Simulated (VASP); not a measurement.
# MgI2: a set of VASP runs, part 3 of 4

Several runs on MgI2, each with its own level, job or cell. The start is a cell from a database of measured crystal structures.

VASP 6.6.1, plane waves and PAW; the level of theory is named at each step.

So far, gap on the k-mesh (eV): step 2 (reference run, PBE) 3.47; step 3 (total energy, forces and stress (vdW-DF2, through ASE), changed input) 3.40.

The database entry behind the starting cell has ideal inner coordinates that were not refined, so it need not match the best structure at ambient conditions.

### Step 5. Relaxing the atoms (PBEsol, atoms displaced, through ASE)

This step: PBEsol, spin-polarised from an antiferromagnetic start; plane waves and PAW (I, Mg) (VASP 6.6.1).

With the cell held (ISIF = 2), the atoms move to where the forces vanish. PBEsol restores the gradient expansion of exchange and is tuned for the cells of solids.

run.py reads:

```python
import numpy as np
from ase.calculators.vasp import Vasp
from ase import Atoms

atoms = Atoms(['I', 'I', 'Mg'],
              cell=[[4.14, 0.0, 0.0], [-2.07, 3.58534517, 0.0], [0.0, 0.0, 6.88]],
              scaled_positions=[[0.656707, 0.332669, 0.7492], [0.327927, 0.660884, 0.249048], [0.002275, 0.002436, -0.003163]],
              pbc=True)

calc = Vasp(
    xc='pbesol',
    pp='PBE',
    prec='Accurate',
    encut=400,
    ediff=1e-06,
    nelm=100,
    ismear=-1,
    sigma=0.05,
    lreal=False,
    algo='Normal',
    ispin=2,
    lorbit=11,
    lwave=False,
    lcharg=False,
    ibrion=2,
    nsw=60,
    isif=2,
    ediffg=-0.01,
    pp_version='64',
    setups={'I': '', 'Mg': ''},
    kpts=(6, 6, 4),
    gamma=True,
    txt='vasp.out',
    magmom=[0.5, -0.5, 0.0],
)
atoms.calc = calc

print("energy (eV):", round(atoms.get_potential_energy(), 6))
print("Fermi level (eV):", round(calc.get_fermi_level(), 4))
print("forces (eV/A):")
print(np.round(atoms.get_forces(), 4))
print("stress (GPa, Voigt, tension positive):", np.round(atoms.get_stress() * 160.21766, 3))
print("magnetic moment (muB):", round(atoms.get_magnetic_moment(), 3))
print("cell (A, degrees):", np.round(atoms.cell.cellpar(), 4))
print("volume (A^3):", round(atoms.get_volume(), 4))
print("positions:")
print(np.round(atoms.get_scaled_positions(), 5))
```

PAW data sets: I and Mg (PBE family, release 64).

Run with:

```console
$ export ASE_VASP_COMMAND="mpirun -np 1 vasp_std"
$ python run.py
```

Log:

```text
energy (eV): -8.419242
Fermi level (eV): 3.2548
forces (eV/A):
[[ 0.0015 -0.0049  0.0001]
 [-0.0066  0.001  -0.0003]
 [ 0.0052  0.0039  0.0001]]
stress (GPa, Voigt, tension positive): [ 0.077  0.074 -0.21  -0.014  0.019 -0.002]
magnetic moment (muB): -0.0
cell (A, degrees): [  4.14   4.14   6.88  90.    90.   120.  ]
volume (A^3): 102.1221
positions:
[[0.66223 0.33257 0.75694]
 [0.32949 0.66503 0.23978]
 [0.99518 0.99839 0.99836]]
```

Elapsed: 7.3 min, on 1 MPI rank of AMD EPYC 7R43, shared host; peak memory 0.26 GiB.

The INCAR that ASE wrote:

```
ENCUT = 400.000000
SIGMA = 0.050000
EDIFF = 1.00e-06
EDIFFG = -1.00e-02
ALGO = Normal
GGA = PS
PREC = Accurate
IBRION = 2
ISIF = 2
ISMEAR = -1
ISPIN = 2
LORBIT = 11
NELM = 100
NSW = 60
MAGMOM = 1*0.5000 1*-0.5000 1*0.0000
LCHARG = .FALSE.
LWAVE = .FALSE.
LREAL = .FALSE.
```

ASE turned this into the KPOINTS:

```
KPOINTS created by Atomic Simulation Environment
0
Gamma
6 6 4
0 0 0
```

VASP's own log, vasp.out:

```text
[banner, memory and clock lines left out]
running    1 mpi-ranks, on    1 nodes
 distrk:  each k-point on    1 cores,    1 groups
 distr:  one band on    1 cores,    1 groups

 POSCAR found type information on POSCAR I Mg
 POSCAR found :  2 types and       3 ions
 [... a notice as in an earlier step ...]

 LDA part: xc-table for (Slater+PW92), standard interpolation
 POSCAR, INCAR and KPOINTS ok, starting setup
 FFT: planning ... GRIDC
 FFT: planning ... GRID_SOFT
 FFT: planning ... GRID
 WAVECAR not read
 entering main loop
       N       E                     dE             d eps       ncg     rms          rms(c)
DAV:   1     0.703448314606E+02    0.70345E+02   -0.50952E+03  3648   0.844E+02
DAV:   2    -0.317784621253E+01   -0.73523E+02   -0.68039E+02  5244   0.141E+02
DAV:   3    -0.840591947518E+01   -0.52281E+01   -0.52063E+01  4520   0.449E+01
DAV:   4    -0.849962644629E+01   -0.93707E-01   -0.93685E-01  4840   0.762E+00
DAV:   5    -0.850089398770E+01   -0.12675E-02   -0.12675E-02  4552   0.873E-01    0.432E+00
DAV:   6    -0.841458110972E+01    0.86313E-01   -0.19675E-01  3988   0.279E+00    0.271E+00
DAV:   7    -0.840031828622E+01    0.14263E-01   -0.11215E-01  4388   0.203E+00    0.197E+00
DAV:   8    -0.839818346117E+01    0.21348E-02   -0.93125E-03  4568   0.580E-01    0.740E-01
DAV:   9    -0.839904729179E+01   -0.86383E-03   -0.46070E-03  4248   0.447E-01    0.206E-01
DAV:  10    -0.839909559993E+01   -0.48308E-04   -0.10420E-03  4576   0.205E-01    0.683E-02
DAV:  11    -0.839910551670E+01   -0.99168E-05   -0.49691E-05  4124   0.536E-02    0.371E-02
DAV:  12    -0.839910623597E+01   -0.71927E-06   -0.47894E-06  4584   0.160E-02
   1 F= -.83991062E+01 E0= -.83991062E+01  d E =-.839911E+01  mag=     0.0000
 curvature:   0.00 expect dE= 0.000E+00 dE for cont linesearch  0.000E+00
 trial: gam= 0.00000 g(F)=  0.934E-02 g(S)=  0.000E+00 ort = 0.000E+00 (trialstep = 0.100E+01)
 search vector abs. value=  0.934E-02
 bond charge predicted
       N       E                     dE             d eps       ncg     rms          rms(c)
DAV:   1    -0.840631358989E+01   -0.72081E-02   -0.31068E-01  3744   0.330E+00    0.237E-01
DAV:   2    -0.840739764297E+01   -0.10841E-02   -0.12615E-02  4592   0.774E-01    0.908E-02
DAV:   3    -0.840737045476E+01    0.27188E-04   -0.16196E-04  4272   0.112E-01    0.696E-02
DAV:   4    -0.840735660189E+01    0.13853E-04   -0.29634E-05  4624   0.408E-02    0.349E-02
DAV:   5    -0.840735518902E+01    0.14129E-05   -0.98400E-06  4536   0.247E-02    0.686E-03
DAV:   6    -0.840735541202E+01   -0.22300E-06   -0.26461E-06  3760   0.111E-02
   2 F= -.84073554E+01 E0= -.84073554E+01  d E =-.824918E-02  mag=    -0.0000
[...]
3 F= -.84185235E+01 E0= -.84185235E+01  d E =-.194173E-01  mag=    -0.0000
[...]
4 F= -.84185331E+01 E0= -.84185331E+01  d E =-.194269E-01  mag=     0.0000
[...]
5 F= -.84189500E+01 E0= -.84189500E+01  d E =-.416906E-03  mag=    -0.0000
[...]
6 F= -.84190953E+01 E0= -.84190953E+01  d E =-.562141E-03  mag=    -0.0000
[...]
7 F= -.84191796E+01 E0= -.84191796E+01  d E =-.843429E-04  mag=    -0.0000
 trial-energy change:   -0.000084  1 .order   -0.000084   -0.000102   -0.000066
 step:   5.4656(harm=  5.4656)  dis= 0.00595  next Energy=    -8.419238 (dE=-0.143E-03)
 bond charge predicted
       N       E                     dE             d eps       ncg     rms          rms(c)
DAV:   1    -0.841917083188E+01    0.93589E-05   -0.19564E-02  3832   0.846E-01    0.459E-02
DAV:   2    -0.841924493934E+01   -0.74107E-04   -0.82200E-04  4520   0.199E-01    0.153E-02
DAV:   3    -0.841924297616E+01    0.19632E-05   -0.96250E-06  4440   0.286E-02    0.106E-02
DAV:   4    -0.841924153684E+01    0.14393E-05   -0.29222E-06  4392   0.139E-02    0.442E-03
DAV:   5    -0.841924149687E+01    0.39971E-07   -0.12373E-06  2624   0.773E-03
   8 F= -.84192415E+01 E0= -.84192415E+01  d E =-.146231E-03  mag=    -0.0000
 curvature:  -3.19 expect dE=-0.174E-04 dE for cont linesearch -0.739E-07
 trial: gam= 0.06284 g(F)=  0.544E-05 g(S)=  0.000E+00 ort = 0.119E-05 (trialstep = 0.266E+01)
 search vector abs. value=  0.583E-05
 reached required accuracy - stopping structural energy minimisation
```

Parts of OUTCAR (step 5):

```text
 Subroutine GETGRP returns: Found  1 space group operations
 (whereof  1 operations were pure point group operations)

The static configuration has the point symmetry C_1 .

 Found     76 irreducible k-points:

   k-points           NKPTS =     76   k-points in BZ     NKDIM =     76   number of bands    NBANDS=     12

   NELECT =      16.0000    total number of electrons

 E-fermi :   3.2548

 spin component 1
 k-point     1 :       0.0000    0.0000    0.0000
  band No.  band energies     occupation
    ...
      4       1.7980      1.00000
      5       1.7988      1.00000
      6       2.1831      1.00000
      7       2.1905      1.00000
      8       2.2477      1.00000
      9       5.8793      0.00000
     10       6.9094      0.00000
     11       8.9023      0.00000
     12       8.9113      0.00000

 k-point     2 :       0.1667    0.0000    0.0000
  band No.  band energies     occupation
    ...
      4       0.7749      1.00000
      5       1.3008      1.00000
      6       1.4804      1.00000
      7       2.1287      1.00000
      8       2.1512      1.00000
      9       6.7954      0.00000
     10       7.5497      0.00000
     11       8.3853      0.00000
     12       9.2861      0.00000

 k-point     3 :       0.0000    0.1667    0.0000
  band No.  band energies     occupation
    ...
      4       0.7746      1.00000
      5       1.3005      1.00000
      6       1.4805      1.00000
      7       2.1291      1.00000
      8       2.1513      1.00000
      9       6.7957      0.00000
     10       7.5494      0.00000
     11       8.3857      0.00000
     12       9.2855      0.00000

 k-point     4 :      -0.1667    0.1667    0.0000
  band No.  band energies     occupation
    ...
      4       0.7771      1.00000
      5       1.3028      1.00000
      6       1.4797      1.00000
      7       2.1252      1.00000
      8       2.1504      1.00000
      9       6.7934      0.00000
     10       7.5515      0.00000
     11       8.3823      0.00000
     12       9.2900      0.00000

  Total       -0.0490913     -0.0470631      0.1341521      0.0015199      0.0087785     -0.0120793
  in kB       -0.7701856     -0.7383647      2.1046909      0.0238456      0.1377244     -0.1895098
  external PRESSURE =       0.1987135 kB  Pullay stress =       0.0000000 kB

  energy-cutoff  :      400.00
  volume of cell :      102.12
      direct lattice vectors                 reciprocal lattice vectors
     4.140000000  0.000000000  0.000000000     0.241545894  0.139456587  0.000000000
    -2.070000000  3.585345170  0.000000000     0.000000000  0.278913174  0.000000000
     0.000000000  0.000000000  6.880000000     0.000000000  0.000000000  0.145348837

 POSITION                                       TOTAL-FORCE (eV/Angst)
 -----------------------------------------------------------------------------------
      2.05323      1.19237      5.20776         0.001478     -0.004864      0.000144
     -0.01251      2.38436      1.64969        -0.006646      0.001010     -0.000267
      2.05339      3.57958      6.86874         0.005168      0.003854      0.000123
 -----------------------------------------------------------------------------------
    total drift:                               -0.000212     -0.000112      0.000208

  FREE ENERGIE OF THE ION-ELECTRON SYSTEM (eV)
  ---------------------------------------------------
  free  energy   TOTEN  =        -8.4192414969 eV

  energy  without entropy=       -8.4192414968  energy(sigma->0) =       -8.41924150

 reached required accuracy - stopping structural energy minimisation

 total charge
# of ion       s       p       d       tot
------------------------------------------
    1        1.505   2.812   0.013   4.329
    2        1.505   2.811   0.013   4.329
    3        0.139   0.114   0.029   0.283
--------------------------------------------------
tot          3.149   5.737   0.055   8.942

 magnetization (x)
# of ion       s       p       d       tot
------------------------------------------
    1        0.000  -0.000   0.000  -0.000
    2       -0.000  -0.000   0.000  -0.000
    3        0.000   0.000  -0.000   0.000
--------------------------------------------------
tot          0.000  -0.000   0.000  -0.000

[... 3 parts as in an earlier step ...]

[... 6 further parts left out ...]
```

CONTCAR:

```
I  Mg
   1.00000000000000
     4.1399999999999997    0.0000000000000000    0.0000000000000000
    -2.0699999999999998    3.5853451700000001    0.0000000000000000
     0.0000000000000000    0.0000000000000000    6.8799999999999999
  I               Mg
     2     1
Direct
     0.6622326058955870    0.3325678142286584    0.7569415658588480
     0.3294930050793017    0.6650292208955757    0.2397804815071369
     0.9951833890251085    0.9983919648757748    0.9983629526340183
```

Relaxation path:

```csv
step,energy less that of the first step (eV),largest force (eV/Å)
1,0.0000,0.3376
2,-0.0082,0.2535
3,-0.0194,0.0613
4,-0.0194,0.0634
5,-0.0198,0.0306
6,-0.0200,0.0239
7,-0.0201,0.0161
8,-0.0201,0.0067
```

The atoms that moved most (Å):

```csv
atom,dx,dy,dz,length
I2,-0.002,0.015,-0.064,0.066
I1,0.023,0.000,0.053,0.058
Mg3,-0.021,-0.014,0.010,0.028
```

Final coordinates:

```cif
data_structure
_symmetry_space_group_name_H-M 'P 1'
_symmetry_Int_Tables_number 1
_cell_length_a 4.1400
_cell_length_b 4.1400
_cell_length_c 6.8800
_cell_angle_alpha 90.000
_cell_angle_beta 90.000
_cell_angle_gamma 120.000
_cell_volume 102.12
loop_
_atom_site_label
_atom_site_type_symbol
_atom_site_fract_x
_atom_site_fract_y
_atom_site_fract_z
_atom_site_occupancy
I1 I 0.66223 0.33257 0.75694 1
I2 I 0.32949 0.66503 0.23978 1
Mg3 Mg 0.99518 0.99839 0.99836 1
```

Numbers from this step:

```
irreducible k-points            : 76
symmetry operations             : 1
free energy (TOTEN)             : -8.419 eV
Fermi energy                    : 3.255 eV
pressure                        : 0.01987 GPa
conduction bottom at k          : 0.5, 0.5, 0.25
SCF cycles over all ionic steps : 48
gap on the k-mesh               : 3.481 eV
least direct gap on the k-mesh  : 3.632 eV
```

The spin moment in the PAW sphere vanishes on all atoms.

It ends with a largest force of 0.007 eV/Å.

(Part 3 of 4 ends here.)

[Lines on the potential files, build, host, timing and source positions are cut from VASP's logs without a mark.]

[Logs are printed without paths, hosts, clocks, repeated set-up lines and the standing remarks that a program may print on its own settings, such as how far it seeks lower states.]

[Hosts, paths, dates, database ids (printed as entryN), source tags and the programs' standing remarks are cut or masked in the printed files.]

[A measured line is paired with the nearest computed mode of its activity, which favours agreement.]

[In band tables of VASP the shares of atoms and orbitals are scaled to a sum of 1 inside the atoms' spheres.]
